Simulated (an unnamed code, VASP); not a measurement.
**NiI2: VASP beside the unnamed code**

One calculation is typed for both programs; each brings its own data sets and cutoff. How far apart do they land?

Method: plane waves, with VASP 6.6.1 beside it; single point at PBE, DFT+U, in the unnamed code.

The database entry behind the starting cell differs from later determinations by our own check (an axis about 0.9 % short against later determinations), so it need not match the best structure at ambient conditions.

### Step 1. The structure

The structure is trigonal, space group R-3m (No. 166). Conventional cell: a = 3.892 Å, b = 3.892 Å, c = 19.634 Å, α = 90.00°, β = 90.00°, γ = 120.00°. Nearest to Ni lie 6 I at 2.78 Å. Nearest to I lie 3 Ni at 2.78 Å. Farther neighbours and most contacts between anions are not listed.

As a file:

```xyz
3
Lattice="1.9460 1.1235 6.5447 -1.9460 1.1235 6.5447 0.0000 -2.2470 6.5447" Properties=species:S:1:pos:R:3 pbc="T T T"
Ni    0.0000    0.0000    0.0000
I     0.0000    0.0000    4.9085
I     0.0000    0.0000   14.7255
```

### Step 2. VASP: single point, PBE, DFT+U

With cell and atoms fixed, the geometry can't cause a difference; cores, projectors, grids and the points listed under the comparison can.

Lines of VASP's logs that name or quote its potential files are left out.

The input, INCAR:

```
SYSTEM = NiI2
PREC = Accurate
ENCUT = 350
EDIFF = 1E-06
NELM = 150
ISMEAR = -1
SIGMA = 0.1
LREAL = .FALSE.
ALGO = Normal
GGA = PE
NBANDS = 18
ISPIN = 2
MAGMOM = 2 0 0
LDAU = .TRUE.
LDAUTYPE = 2
LDAUL = 2 -1
LDAUU = 6 0
LDAUJ = 0 0
LDAUPRINT = 1
LASPH = .TRUE.
LMAXMIX = 4
LORBIT = 11
LWAVE = .FALSE.
LCHARG = .TRUE.
KPAR = 4
AMIX = 0.2
BMIX = 1E-04
AMIX_MAG = 0.8
BMIX_MAG = 1E-04
```

The input, POSCAR:

```
NiI2
1.0
    1.9460000000      1.1235236238      6.5446666667
   -1.9460000000      1.1235236238      6.5446666667
    0.0000000000     -2.2470472477      6.5446666667
Ni I
1 2
Direct
    0.0000000000      0.0000000000      0.0000000000
    0.2500000000      0.2500000000      0.2500000000
    0.7500000000      0.7500000000      0.7500000000
```

The input, KPOINTS:

```
Automatic mesh
0
Gamma
10 10 10
0 0 0
```

Potentials, in the order of the species: Ni and I (PBE family, release 64).

Launch:

```sh
$ mpirun -np 4 vasp_std
```

Numbers of over 12 decimals in the logs are rounded to 6 here.

The program printed:

```text
[banner, memory and clock lines left out]
running    4 mpi-ranks, on    1 nodes
 distrk:  each k-point on    1 cores,    4 groups
 distr:  one band on    1 cores,    1 groups

 POSCAR found type information on POSCAR NiI
 POSCAR found :  2 types and       3 ions
 LDA part: xc-table for (Slater+PW92), standard interpolation
 POSCAR, INCAR and KPOINTS ok, starting setup
 FFT: planning ... GRIDC
 FFT: planning ... GRID_SOFT
 FFT: planning ... GRID
 WAVECAR not read
 entering main loop
       N       E                     dE             d eps       ncg     rms          rms(c)
DAV:   1     0.122978033774E+03    0.12298E+03   -0.79829E+03  8376   0.879E+02
DAV:   2     0.408504985535E+01   -0.11889E+03   -0.11501E+03  9350   0.208E+02
DAV:   3    -0.493689711924E+01   -0.90219E+01   -0.89065E+01 10294   0.673E+01
DAV:   4    -0.512778641675E+01   -0.19089E+00   -0.19082E+00 11948   0.982E+00
DAV:   5    -0.512948067831E+01   -0.16943E-02   -0.16942E-02 10290   0.819E-01    0.949E+00
DAV:   6    -0.583238622719E+01   -0.70291E+00   -0.40761E+00  9148   0.390E+01    0.779E+00
DAV:   7    -0.610788754528E+01   -0.27550E+00   -0.46726E-01 10550   0.769E+00    0.564E+00
DAV:   8    -0.637303841719E+01   -0.26515E+00   -0.30574E-01 10696   0.121E+01    0.405E+00
DAV:   9    -0.655228043491E+01   -0.17924E+00   -0.44597E-01  9920   0.178E+01    0.194E+00
DAV:  10    -0.658499995181E+01   -0.32720E-01   -0.17770E-01  9104   0.495E+00    0.933E-01
DAV:  11    -0.657841353298E+01    0.65864E-02   -0.42450E-02  9534   0.404E+00    0.374E-01
DAV:  12    -0.658090578119E+01   -0.24922E-02   -0.73887E-03 10044   0.110E+00    0.202E-01
DAV:  13    -0.658146535116E+01   -0.55957E-03   -0.64032E-04 11198   0.236E-01    0.132E-01
DAV:  14    -0.658184574725E+01   -0.38040E-03   -0.52956E-04 10114   0.541E-01    0.585E-02
DAV:  15    -0.658196604803E+01   -0.12030E-03   -0.20579E-04 11110   0.183E-01    0.298E-02
DAV:  16    -0.658199044101E+01   -0.24393E-04   -0.28275E-05 11692   0.618E-02    0.242E-02
DAV:  17    -0.658202071645E+01   -0.30275E-04   -0.32102E-05 11108   0.146E-01    0.173E-02
DAV:  18    -0.658204358154E+01   -0.22865E-04   -0.40301E-05 11754   0.134E-01    0.116E-02
DAV:  19    -0.658204875520E+01   -0.51737E-05   -0.95892E-06 10172   0.301E-02    0.680E-03
DAV:  20    -0.658205027177E+01   -0.15166E-05   -0.14807E-06  5514   0.253E-02    0.268E-03
DAV:  21    -0.658205062041E+01   -0.34863E-06   -0.11986E-06  6008   0.120E-02
   1 F= -.65820506E+01 E0= -.65818783E+01  d E =-.344660E-03  mag=     1.9997
```

OUTCAR, selected parts (step 2):

```text
ion  position               nearest neighbor table
   1  0.000  0.000  0.000-   3 2.78   2 2.78   3 2.78   3 2.78   2 2.78   2 2.78
   2  0.250  0.250  0.250-   1 2.78   1 2.78   1 2.78
   3  0.750  0.750  0.750-   1 2.78   1 2.78   1 2.78

  LATTYP: Found a trigonal (rhomboedric) cell.
 ALAT       =     6.9196736275
 COS(alpha) =     0.8418225954

 Subroutine GETGRP returns: Found 12 space group operations
 (whereof 12 operations were pure point group operations)

The static configuration has the point symmetry D_3d.

 Found    116 irreducible k-points:

   k-points           NKPTS =    116   k-points in BZ     NKDIM =    116   number of bands    NBANDS=     18

   dimension x,y,z NGX =    42 NGY =   42 NGZ =   42
   dimension x,y,z NGXF=    84 NGYF=   84 NGZF=   84

   ENCUT  =  350.0 eV  25.72 Ry    5.07 a.u.  10.56 10.56 10.56*2*pi/ulx,y,z

   NELECT =      24.0000    total number of electrons

 k-points in reciprocal lattice and weights: Automatic mesh
   0.00000000  0.00000000  0.00000000       0.001
   0.10000000 -0.00000000 -0.00000000       0.006
   0.20000000 -0.00000000 -0.00000000       0.006
   0.30000000 -0.00000000 -0.00000000       0.006
   0.40000000 -0.00000000 -0.00000000       0.006
   0.50000000 -0.00000000 -0.00000000       0.003
   0.10000000  0.10000000 -0.00000000       0.006
   0.20000000  0.10000000 -0.00000000       0.012
   0.30000000  0.10000000 -0.00000000       0.012
[...]
0.30000000  0.30000000  0.20000000       0.006
[...]
atom =   1  type =  1  l = 2

 onsite density matrix

spin component  1

  0.9746  0.0000 -0.0000  0.0124  0.0000
  0.0000  0.9852 -0.0000 -0.0000  0.0124
 -0.0000 -0.0000  0.9666  0.0000 -0.0000
  0.0124 -0.0000  0.0000  0.9852 -0.0000
  0.0000  0.0124 -0.0000 -0.0000  0.9746

spin component  2

  0.7244  0.0000 -0.0000 -0.3498  0.0000
  0.0000  0.4486 -0.0000 -0.0000 -0.3498
 -0.0000 -0.0000  0.9627  0.0000 -0.0000
 -0.3498 -0.0000  0.0000  0.4486  0.0000
  0.0000 -0.3498 -0.0000  0.0000  0.7244

 occupancies and eigenvectors

  o =  0.2105  v =  0.0000  0.0000  0.0000  0.0000  0.0000  0.0000  0.8267  0.0000 -0.0000  0.5627      0.0000  0.0000  0.0000  0.0000  0.0000  0.0000  0.0000  0.0000  0.0000  0.0000
  o =  0.2105  v =  0.0000  0.0000  0.0000  0.0000  0.0000 -0.5627  0.0000 -0.0000 -0.8267  0.0000      0.0000  0.0000  0.0000  0.0000  0.0000  0.0000  0.0000  0.0000  0.0000  0.0000
  o =  0.9625  v =  0.0000  0.0000  0.0000  0.0000  0.0000  0.0000 -0.5627  0.0000 -0.0000  0.8267      0.0000  0.0000  0.0000  0.0000  0.0000  0.0000  0.0000  0.0000  0.0000  0.0000
  o =  0.9625  v =  0.0000  0.0000  0.0000  0.0000  0.0000 -0.8267  0.0000  0.0000  0.5627 -0.0000      0.0000  0.0000  0.0000  0.0000  0.0000  0.0000  0.0000  0.0000  0.0000  0.0000
  o =  0.9627  v =  0.0000  0.0000  0.0000  0.0000  0.0000  0.0000 -0.0000 -1.0000  0.0000  0.0000      0.0000  0.0000  0.0000  0.0000  0.0000  0.0000  0.0000  0.0000  0.0000  0.0000
  o =  0.9664  v =  0.0000  0.5509 -0.0000  0.0000 -0.8346  0.0000  0.0000  0.0000  0.0000  0.0000      0.0000  0.0000  0.0000  0.0000  0.0000  0.0000  0.0000  0.0000  0.0000  0.0000
  o =  0.9664  v = -0.8346  0.0000 -0.0000  0.5509  0.0000  0.0000  0.0000  0.0000  0.0000  0.0000      0.0000  0.0000  0.0000  0.0000  0.0000  0.0000  0.0000  0.0000  0.0000  0.0000
  o =  0.9666  v =  0.0000  0.0000  1.0000  0.0000 -0.0000  0.0000  0.0000  0.0000  0.0000  0.0000      0.0000  0.0000  0.0000  0.0000  0.0000  0.0000  0.0000  0.0000  0.0000  0.0000
  o =  0.9934  v =  0.0000 -0.8346  0.0000  0.0000 -0.5509  0.0000  0.0000  0.0000  0.0000  0.0000      0.0000  0.0000  0.0000  0.0000  0.0000  0.0000  0.0000  0.0000  0.0000  0.0000
  o =  0.9934  v = -0.5509  0.0000  0.0000 -0.8346 -0.0000  0.0000  0.0000  0.0000  0.0000  0.0000      0.0000  0.0000  0.0000  0.0000  0.0000  0.0000  0.0000  0.0000  0.0000  0.0000

 average (electrostatic) potential at core
       1 -87.3758       2 -90.6763       3 -90.6763

 E-fermi :   5.3539

 spin component 1
 k-point     1 :       0.0000    0.0000    0.0000
  band No.  band energies     occupation
    ...
      9       4.3678      0.99995
     10       4.5289      0.99974
     11       4.5289      0.99974
     12       4.5355      0.99972
     13       4.5355      0.99972
     14       8.4856      0.00000
     15       9.5609      0.00000
     16      11.3272      0.00000
     17      11.3272      0.00000
     18      12.8509      0.00000

 k-point     2 :       0.1000   -0.0000   -0.0000
  band No.  band energies     occupation
    ...
      9       3.8131      1.00000
     10       4.0911      1.00000
     11       4.2978      0.99997
     12       4.3902      0.99993
     13       4.5433      0.99970
     14       8.9655      0.00000
     15      10.0465      0.00000
     16      10.9344      0.00000
     17      11.5922      0.00000
     18      12.6645      0.00000

 k-point     3 :       0.2000   -0.0000   -0.0000
  band No.  band energies     occupation
    ...
      9       2.6408      1.00000
     10       3.0983      1.00000
     11       3.9159      1.00000
     12       4.2619      0.99998
     13       4.3874      0.99994
     14       9.1783      0.00000
     15      10.3784      0.00000
     16      11.5573      0.00000
     17      11.9961      0.00000
     18      12.1873      0.00000

 k-point     4 :       0.3000   -0.0000   -0.0000
  band No.  band energies     occupation
    ...
      9       1.6374      1.00000
     10       2.1662      1.00000
     11       3.5254      1.00000
     12       3.9780      1.00000
     13       4.1837      0.99999
     14       8.6398      0.00000
     15      10.4170      0.00000
     16      11.3866      0.00000
     17      12.1050      0.00000
     18      12.6089      0.00000

 k-point     5 :       0.4000   -0.0000   -0.0000
  band No.  band energies     occupation
    ...
      9       1.0299      1.00000
     10       2.0048      1.00000
     11       3.2425      1.00000
     12       3.4934      1.00000
     13       4.0278      1.00000
     14       8.2337      0.00000
     15       9.9224      0.00000
     16      11.2654      0.00000
     17      12.0507      0.00000
     18      12.7018      0.00000

 k-point     6 :       0.5000   -0.0000   -0.0000
  band No.  band energies     occupation
    ...
      9       0.7593      1.00000
     10       2.3327      1.00000
     11       3.0859      1.00000
     12       3.1398      1.00000
     13       3.9707      1.00000
     14       8.0940      0.00000
     15       9.6980      0.00000
     16      11.4483      0.00000
     17      11.6491      0.00000
     18      12.7023      0.00000

  Total        1.1375431      1.1375431      0.1207813     -0.0000000     -0.0000000      0.0000000
  in kB       21.2282713     21.2282713      2.2539618     -0.0000000     -0.0000000      0.0000000
  external PRESSURE =      14.9035015 kB  Pullay stress =       0.0000000 kB

  energy-cutoff  :      350.00
  volume of cell :       85.85
      direct lattice vectors                 reciprocal lattice vectors
     1.946000000  1.123523624  6.544666667     0.256937307  0.148342824  0.050932057
    -1.946000000  1.123523624  6.544666667    -0.256937307  0.148342824  0.050932057
     0.000000000 -2.247047248  6.544666667     0.000000000 -0.296685647  0.050932057

 POSITION                                       TOTAL-FORCE (eV/Angst)
 -----------------------------------------------------------------------------------
      0.00000      0.00000      0.00000         0.000000     -0.000000      0.000000
      0.00000     -0.00000      4.90850        -0.000000     -0.000000      0.485837
      0.00000     -0.00000     14.72550        -0.000000      0.000000     -0.485837
 -----------------------------------------------------------------------------------
    total drift:                                0.000000      0.000000     -0.000000

  FREE ENERGIE OF THE ION-ELECTRON SYSTEM (eV)
  ---------------------------------------------------
  free  energy   TOTEN  =        -6.5820506204 eV

  energy  without entropy=       -6.5817059608  energy(sigma->0) =       -6.58187829

 total charge
# of ion       s       p       d       tot
------------------------------------------
    1        0.340   0.310   8.175   8.826
    2        1.514   2.779   0.023   4.316
    3        1.514   2.779   0.023   4.316
--------------------------------------------------
tot          3.369   5.868   8.221  17.457

 magnetization (x)
# of ion       s       p       d       tot
------------------------------------------
    1        0.006   0.003   1.577   1.586
    2        0.009   0.133   0.001   0.143
    3        0.009   0.133   0.001   0.143
--------------------------------------------------
tot          0.024   0.269   1.578   1.871

[... 6 further parts left out ...]
```

The cell holds one magnetic atom, so no antiferromagnetic order fits into it.

(Part 1 of 2 ends here.)

[Lines on the potential files, build, host, timing and source positions are cut from VASP's logs without a mark.]

[Logs are printed without paths, hosts, clocks, repeated set-up lines and the standing remarks that a program may print on its own settings, such as how far it seeks lower states.]

[Hosts, paths, dates, database ids (printed as entryN), source tags and the programs' standing remarks are cut or masked in the printed files.]
